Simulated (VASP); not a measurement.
# Y2MnRu3: cell size against the level of theory

Aim: relax Y2MnRu3 with several functionals, and compare the cells. The levels: PBE, LDA, PBEsol and r2SCAN. The cell is invented: it takes the structure of a Materials Project entry for Y2CoRu3 (space group 166 there), with some of its atoms replaced by other elements, volume scaled by an estimate. It may not be a known or stable phase.

Program: VASP 6.6.1. Level of theory: PBE, spin-polarised from a ferromagnetic start; plane waves and PAW (Ru_pv, Y_sv, Mn_pv), in the first sound run; inputs show where later runs differ. Results are calculated unless marked as measured.

This is a report of a sequence of runs, with most program output left out.

## Step 1: Starting point

Before any relaxation, the start is as follows. It takes space group R-3m (No. 166, trigonal). Conventional cell: a = 5.335 Å, b = 5.335 Å, c = 12.963 Å, α = 90.00°, β = 90.00°, γ = 120.00°. Nearest to Ru lie 2 Mn at 2.65 Å and 4 Ru at 2.67 Å and 6 Y at 3.12 Å. Nearest to Y lie 9 Ru at 3.12 Å and 3 Mn at 3.13 Å and 4 Y at 3.23 to 3.27 Å. Nearest to Mn lie 6 Ru at 2.65 Å and 6 Y at 3.13 Å. It derives from Y2CoRu3. it takes the structure of a Materials Project entry for Y2CoRu3 (space group 166 there), with some of its atoms replaced by other elements, volume scaled by an estimate. Farther neighbours are not listed.

## Step 2: Rough relaxation of the start cell

The start is only an estimate, so a cheap relaxation brings it near a minimum before any careful run. PBE, the usual starting point, adds the gradient of the density.

INCAR

```
SYSTEM = Y2MnRu3
PREC = Normal
ENCUT = 400
EDIFF = 1E-05
NELM = 60
ISMEAR = -1
SIGMA = 0.05
LREAL = .FALSE.
ALGO = Fast
GGA = PE
NBANDS = 50
ISPIN = 2
MAGMOM = 1 1 1 0 0 4
LMAXMIX = 4
LORBIT = 11
LWAVE = .FALSE.
LCHARG = .FALSE.
KPAR = 2
IBRION = 2
NSW = 40
ISIF = 3
EDIFFG = -0.04
```

POSCAR

```
Y2MnRu3
1.0
    2.6675280000      1.5400980000      4.3210320000
   -2.6675280000      1.5400980000      4.3210320000
    0.0000000000     -3.0801960000      4.3210320000
Ru Y Mn
3 2 1
Direct
    0.5000000000      0.0000000000      0.5000000000
    0.0000000000      0.5000000000      0.5000000000
    0.5000000000      0.5000000000      0.0000000000
    0.1244259900      0.1244259900      0.1244259900
    0.8755740100      0.8755740100      0.8755740100
    0.5000000000      0.5000000000      0.5000000000
```

KPOINTS

```
Automatic mesh
0
Gamma
4 4 4
0 0 0
```

PAW data sets: Ru_pv, Y_sv and Mn_pv (PBE family, release 64).

Run with:

```sh
> mpirun -np 2 vasp_std
```

The job ended after 3 min (2 MPI ranks of AMD EPYC 9R14 (Zen 4), shared host; peak memory 0.43 GiB).

The magnetic state follows from one typed start and may not be the lowest. The k-mesh is coarse for a metal. LASPH is off, so gradient terms of the non-spherical density inside the spheres are left out; for open d or f shells this can shift gaps and moments. This relaxation is a rough one on cheap settings, only to bring the start near its minimum. The run keeps the 12 symmetry operations of its start, so it cannot find a distortion of lower symmetry.

The steps of the relaxation:

```csv
step,energy less that of the first step (eV),largest force (eV/Å),pressure (GPa),volume (Å³)
1,0.0000,0.0882,-0.24,106.51
2,-0.0106,0.0294,0.20,106.10
3,-0.0108,0.0495,0.26,106.03
4,-0.0108,0.0535,0.30,106.02
5,-0.0108,0.0395,-0.37,106.52
6,-0.0111,0.0463,-0.03,106.26
7,-0.0112,0.0473,0.09,106.27
8,-0.0111,0.0433,-0.13,106.39
9,-0.0111,0.0437,-0.28,106.35
10,-0.0111,0.0449,-0.21,106.30
11,-0.0112,0.0456,-0.12,106.29
12,-0.0112,0.0464,0.13,106.28
13,-0.0112,0.0244,-0.15,106.41
```

```csv
"conventional cell, symmetrised",before,after,change
a (Å),5.335,5.365,+0.6 %
b (Å),5.335,5.365,+0.6 %
c (Å),12.963,12.808,-1.2 %
volume (Å³/atom),17.75,17.74,-0.1 %
```

Final coordinates:

```cif
data_structure
_symmetry_space_group_name_H-M 'P 1'
_symmetry_Int_Tables_number 1
_cell_length_a 5.2745
_cell_length_b 5.2745
_cell_length_c 5.2745
_cell_angle_alpha 61.136
_cell_angle_beta 61.136
_cell_angle_gamma 61.136
_cell_volume 106.41
loop_
_atom_site_label
_atom_site_type_symbol
_atom_site_fract_x
_atom_site_fract_y
_atom_site_fract_z
_atom_site_occupancy
Ru1 Ru 0.50000 0.00000 0.50000 1
Ru2 Ru 0.00000 0.50000 0.50000 1
Ru3 Ru 0.50000 0.50000 0.00000 1
Y4 Y 0.12426 0.12426 0.12426 1
Y5 Y 0.87574 0.87574 0.87574 1
Mn6 Mn 0.50000 0.50000 0.50000 1
```

This step gave:

```
electrons                                         : 77
bands                                             : 50
irreducible k-points                              : 13
symmetry operations                               : 12
free energy (TOTEN)                               : -51.0891 eV
energy at zero smearing                           : -51.0601 eV
Fermi energy                                      : 7.649 eV
pressure                                          : -0.1519 GPa
moment of the cell, from the last line of the log : -2.142 μB
metallic                                          : yes
SCF cycles over all ionic steps                   : 99
```

Spin moment in the PAW sphere by atom:

```csv
atom,spin moment in the PAW sphere (μB)
Ru1,0.22
Ru2,0.22
Ru3,0.22
Y4,0.09
Y5,0.09
Mn6,-2.96
```

It ends with a largest force of 0.024 eV/Å and a pressure of -0.15 GPa.

## Step 3: Relaxation with PBE

Properties are meant for the cell that this level of theory prefers, so cell and atoms are relaxed first (ISIF = 3) until forces and stress are small; EDIFFG sets the threshold.

INCAR

```
SYSTEM = Y2MnRu3
PREC = Accurate
ENCUT = 520
EDIFF = 1E-06
NELM = 100
ISMEAR = -1
SIGMA = 0.05
LREAL = .FALSE.
ALGO = Normal
GGA = PE
NBANDS = 50
ISPIN = 2
MAGMOM = 1 1 1 0 0 4
LMAXMIX = 4
LORBIT = 11
LWAVE = .FALSE.
LCHARG = .FALSE.
KPAR = 2
IBRION = 2
NSW = 60
ISIF = 3
EDIFFG = -0.01
```

POSCAR

```
Y2MnRu3
1.0
    2.6823878032      1.5486773112      4.2692761400
   -2.6823878032      1.5486773112      4.2692761400
    0.0000000000     -3.0973546224      4.2692761400
Ru Y Mn
3 2 1
Direct
    0.5000000000      0.0000000000      0.5000000000
    0.0000000000      0.5000000000      0.5000000000
    0.5000000000      0.5000000000      0.0000000000
    0.1242609354      0.1242609354      0.1242609354
    0.8757390646      0.8757390646      0.8757390646
    0.5000000000      0.5000000000      0.5000000000
```

KPOINTS

```
Automatic mesh
0
Gamma
5 5 5
0 0 0
```

Run with:

```sh
> mpirun -np 2 vasp_std
```

Wall time 14 min (2 MPI ranks); peak memory 0.75 GiB; 27 min of CPU time.

The moments of the start collapse, so the state is non-magnetic; other starts or orders were not tried.

Relaxation path:

```csv
step,energy less that of the first step (eV),largest force (eV/Å),pressure (GPa),volume (Å³)
1,0.0000,0.1204,-3.53,106.41
2,-0.0248,0.1412,5.65,100.48
3,-0.0586,0.1412,1.47,102.97
4,-0.0980,0.1630,0.61,103.36
5,-0.1043,0.1794,0.22,103.57
6,-0.1066,0.0682,-0.29,103.94
7,-0.1066,0.0486,-0.37,104.00
8,-0.1066,0.0387,0.39,103.53
9,-0.1070,0.0043,0.01,103.76
```

```csv
"conventional cell, symmetrised",before,after,change
a (Å),5.365,5.429,+1.2 %
b (Å),5.365,5.429,+1.2 %
c (Å),12.808,12.196,-4.8 %
volume (Å³/atom),17.74,17.29,-2.5 %
```

The atoms that moved most (Å, as changes of fractional coordinates times the final cell):

```csv
atom,dx,dy,dz,length
Y4,0.000,0.000,0.030,0.030
Y5,0.000,0.000,-0.030,0.030
```

The relaxed structure:

```xyz
6
Lattice="2.7144 1.5671 4.0654 -2.7144 1.5671 4.0654 0.0000 -3.1343 4.0654" Properties=species:S:1:pos:R:3 pbc="T T T"
Ru    1.3572   -0.7836    4.0654
Ru   -1.3572   -0.7836    4.0654
Ru    0.0000    1.5671    4.0654
Y     0.0000    0.0000    1.5451
Y     0.0000    0.0000   10.6512
Mn    0.0000    0.0000    6.0981
```

Numbers from this step:

```
irreducible k-points                              : 19
free energy (TOTEN)                               : -50.7981 eV
energy at zero smearing                           : -50.7615 eV
Fermi energy                                      : 7.846 eV
pressure                                          : 0.01176 GPa
moment of the cell, from the last line of the log : 0 μB
SCF cycles over all ionic steps                   : 111
```

Spin moment in the PAW sphere by atom:

```csv
atom,spin moment in the PAW sphere (μB)
Ru1,0.0000
Ru2,0.0000
Ru3,0.0000
Y4,0.0000
Y5,0.0000
Mn6,-0.0030
```

It ends with a largest force of 0.004 eV/Å and a pressure of 0.01 GPa. The conventional cell has a = 5.429 and c = 12.196 Å. The moments are lost on the way, which shrinks a magnet's cell; a magnetic solution may have been missed.

## Step 4: Relaxation with LDA

This step: LDA, spin-polarised from a ferromagnetic start; plane waves and PAW (Ru_pv, Y_sv, Mn_pv); invented cell (VASP 6.6.1).

LDA, the lowest rung, knows the local density alone.

Edit INCAR of step 3 so:

```diff
@@ -9,3 +9,3 @@
 ALGO = Normal
-GGA = PE
+GGA = CA
 NBANDS = 50
```

POSCAR is that of step 3.

KPOINTS is that of step 3.

Run with:

```sh
> mpirun -np 2 vasp_std
```

Elapsed: 18 min, on 2 MPI ranks; peak memory 0.67 GiB; 36 min of CPU time.

The PAW data sets were made with PBE, though LDA sets exist; this is a small mismatch. After so large a change of volume the plane waves of the start cell no longer fit, so the final stress carries a basis-set error.

Step by step:

```csv
step,energy less that of the first step (eV),largest force (eV/Å),pressure (GPa),volume (Å³)
1,0.0000,0.0273,-10.81,106.41
2,0.3917,0.0822,21.88,89.03
3,-0.1364,0.1059,-3.03,99.46
4,-0.1530,0.1043,-0.14,97.95
5,-0.1532,0.1041,0.10,97.78
6,-0.2107,0.1308,1.55,96.88
7,-0.2242,0.1462,2.77,96.20
8,-0.2223,0.1604,-2.97,99.17
9,-0.2398,0.1492,-0.12,97.61
10,-0.2398,0.1494,-0.15,97.64
11,-0.2411,0.0714,-0.11,97.61
12,-0.2415,0.0029,-0.04,97.59
```

```csv
"conventional cell, symmetrised",before,after,change
a (Å),5.365,5.331,-0.6 %
b (Å),5.365,5.331,-0.6 %
c (Å),12.808,11.896,-7.1 %
volume (Å³/atom),17.74,16.26,-8.3 %
```

The atoms that moved most (Å, as changes of fractional coordinates times the final cell):

```csv
atom,dx,dy,dz,length
Y4,0.000,0.000,0.024,0.024
Y5,0.000,0.000,-0.024,0.024
```

The relaxed structure:

```cif
data_structure
_symmetry_space_group_name_H-M 'P 1'
_symmetry_Int_Tables_number 1
_cell_length_a 5.0196
_cell_length_b 5.0196
_cell_length_c 5.0196
_cell_angle_alpha 64.144
_cell_angle_beta 64.144
_cell_angle_gamma 64.144
_cell_volume 97.59
loop_
_atom_site_label
_atom_site_type_symbol
_atom_site_fract_x
_atom_site_fract_y
_atom_site_fract_z
_atom_site_occupancy
Ru1 Ru 0.50000 0.00000 0.50000 1
Ru2 Ru 0.00000 0.50000 0.50000 1
Ru3 Ru 0.50000 0.50000 0.00000 1
Y4 Y 0.12630 0.12630 0.12630 1
Y5 Y 0.87370 0.87370 0.87370 1
Mn6 Mn 0.50000 0.50000 0.50000 1
```

This step gave:

```yaml
free_energy_toten: -57.5189 eV
energy_at_zero_smearing: -57.4851 eV
fermi_energy: 8.235 eV
pressure: -0.03504 GPa
moment_of_the_cell_from_the_last_line_of_the_log: 0.0095 μB
scf_cycles_over_all_ionic_steps: 147
```

It ends at 16.26 Å³/atom, -8.3 % from the start, with -0.04 GPa left. The conventional cell has a = 5.331 and c = 11.896 Å. The moments are lost on the way, which shrinks a magnet's cell; a magnetic solution may have been missed.

## Step 5: Relaxation with PBEsol

This step: PBEsol, spin-polarised from a ferromagnetic start; plane waves and PAW (Ru_pv, Y_sv, Mn_pv); invented cell (VASP 6.6.1).

PBEsol restores the gradient expansion of exchange and is tuned for the cells of solids.

Edit INCAR of step 4 so:

```diff
@@ -9,3 +9,3 @@
 ALGO = Normal
-GGA = CA
+GGA = PS
 NBANDS = 50
```

POSCAR is that of step 4.

KPOINTS is that of step 4.

Run with:

```sh
> mpirun -np 2 vasp_std
```

Wall time 14 min (2 MPI ranks); peak memory 0.77 GiB; 28 min of CPU time.

The PAW data sets were made with PBE, which is usual practice but a small mismatch for other functionals.

The steps of the relaxation:

```csv
step,energy less that of the first step (eV),largest force (eV/Å),pressure (GPa),volume (Å³)
1,0.0000,0.0015,-6.04,106.41
2,0.0720,0.0423,9.82,96.44
3,-0.0884,0.0140,-0.09,101.99
4,-0.0884,0.0144,0.04,101.91
5,-0.0905,0.0357,0.08,101.84
6,-0.0913,0.0557,0.11,101.77
7,-0.0913,0.0599,0.07,101.75
8,-0.0913,0.0631,0.08,101.74
9,-0.0913,0.0613,0.10,101.75
10,-0.0916,0.0274,-0.16,101.90
11,-0.0916,0.0267,-0.15,101.90
12,-0.0917,0.0116,0.10,101.74
13,-0.0917,0.0017,0.04,101.80
```

```csv
"conventional cell, symmetrised",before,after,change
a (Å),5.365,5.308,-1.1 %
b (Å),5.365,5.308,-1.1 %
c (Å),12.808,12.515,-2.3 %
volume (Å³/atom),17.74,16.97,-4.3 %
```

Final coordinates:

```xyz
6
Lattice="2.6541 1.5323 4.1716 -2.6541 1.5323 4.1716 0.0000 -3.0647 4.1716" Properties=species:S:1:pos:R:3 pbc="T T T"
Ru    1.3270   -0.7662    4.1716
Ru   -1.3270   -0.7662    4.1716
Ru    0.0000    1.5323    4.1716
Y     0.0000    0.0000    1.5622
Y     0.0000    0.0000   10.9527
Mn    0.0000    0.0000    6.2574
```

It ends at 16.97 Å³/atom, -4.3 % from the start, with 0.04 GPa left. The conventional cell has a = 5.308 and c = 12.515 Å. The largest moment is 2.62 μB.

## Step 6: Relaxation with r2SCAN

This step: r2SCAN, spin-polarised from a ferromagnetic start; plane waves and PAW (Ru_pv, Y_sv, Mn_pv); invented cell (VASP 6.6.1).

r2SCAN adds the kinetic-energy density, costs more than a GGA and is run with LASPH.

Edit INCAR of step 5 so:

```diff
@@ -9,3 +9,4 @@
 ALGO = Normal
-GGA = PS
+METAGGA = R2SCAN
+LASPH = .TRUE.
 NBANDS = 50
```

POSCAR is that of step 5.

KPOINTS is that of step 5.

Run with:

```sh
> mpirun -np 2 vasp_std
```

Run time: 36 min. Hardware: 2 MPI ranks.

The run was stopped at its time limit, by a STOPCAR file.

By then 6 ionic steps had been finished.

More ranks or a longer limit would be the way on, or going on from the last geometry.

## Step 7: The cells as a table

This step: relaxed cells at several levels; plane waves and PAW; invented cell (VASP 6.6.1).

Derived from the runs above.

Lengths are those of the conventional cell; cost is the wall time of each run, as given at its step, times its ranks, without the set-up around it. Results by level, by row:

```csv
level,volume (Å³/atom),change from the start (%),a (Å),c (Å),largest site moment (μB),cost (core minutes)
PBE,17.29,-2.5,5.429,12.2,0.003,27.3
LDA,16.26,-8.3,5.331,11.9,0.014,35.8
PBEsol,16.97,-4.3,5.308,12.52,2.624,28.3
```

## Step 8: What came out

| Property | Result |
| --- | --- |
| volume, PBE | 17.29 Å³/atom |
| volume, LDA | 16.26 Å³/atom |
| volume, PBEsol | 16.97 Å³/atom |

What this shows: For Y2MnRu3 the levels give volumes between 16.26 Å³/atom (LDA) and 17.29 Å³/atom (PBE), a spread of 6.3 %, while the cost of the finished runs spans a factor of 1.3. The costs hold the number of ionic steps as well as the price of the functional. PBE and LDA ended without moments and the others with them, so the comparison mixes magnetic states. Within 0.02 Å all end in space group R-3m; the runs can't lower the symmetry of the start. The k-sampling is coarse for a metal, so the Fermi level, moments, pressures and the shape of the cell carry errors. Only the typed magnetic starts were tried, so the magnetic ground state may differ and with it the other results. Not obtained: r2SCAN, because the run hit its time limit. The largest site moment differs between levels, from 0.00 μB (PBE) to 2.62 μB (PBEsol); larger moments and larger volumes go together in magnets, so the two can't be judged apart. Each is a single relaxation on the plane waves of the start cell, so larger changes of volume carry a basis-set error that was not tested here. Zero-point and thermal expansion are not included. Nothing here tests the cell against competing phases.

[Lines on the potential files, build, host, timing and source positions are cut from VASP's logs without a mark.]

[Logs are printed without paths, hosts, clocks, repeated set-up lines and the standing remarks that a program may print on its own settings, such as how far it seeks lower states.]

[Hosts, paths, dates, database ids (printed as entryN), source tags and the programs' standing remarks are cut or masked in the printed files.]

[A measured line is paired with the nearest computed mode of its activity, which favours agreement.]

[In band tables of VASP the shares of atoms and orbitals are scaled to a sum of 1 inside the atoms' spheres.]
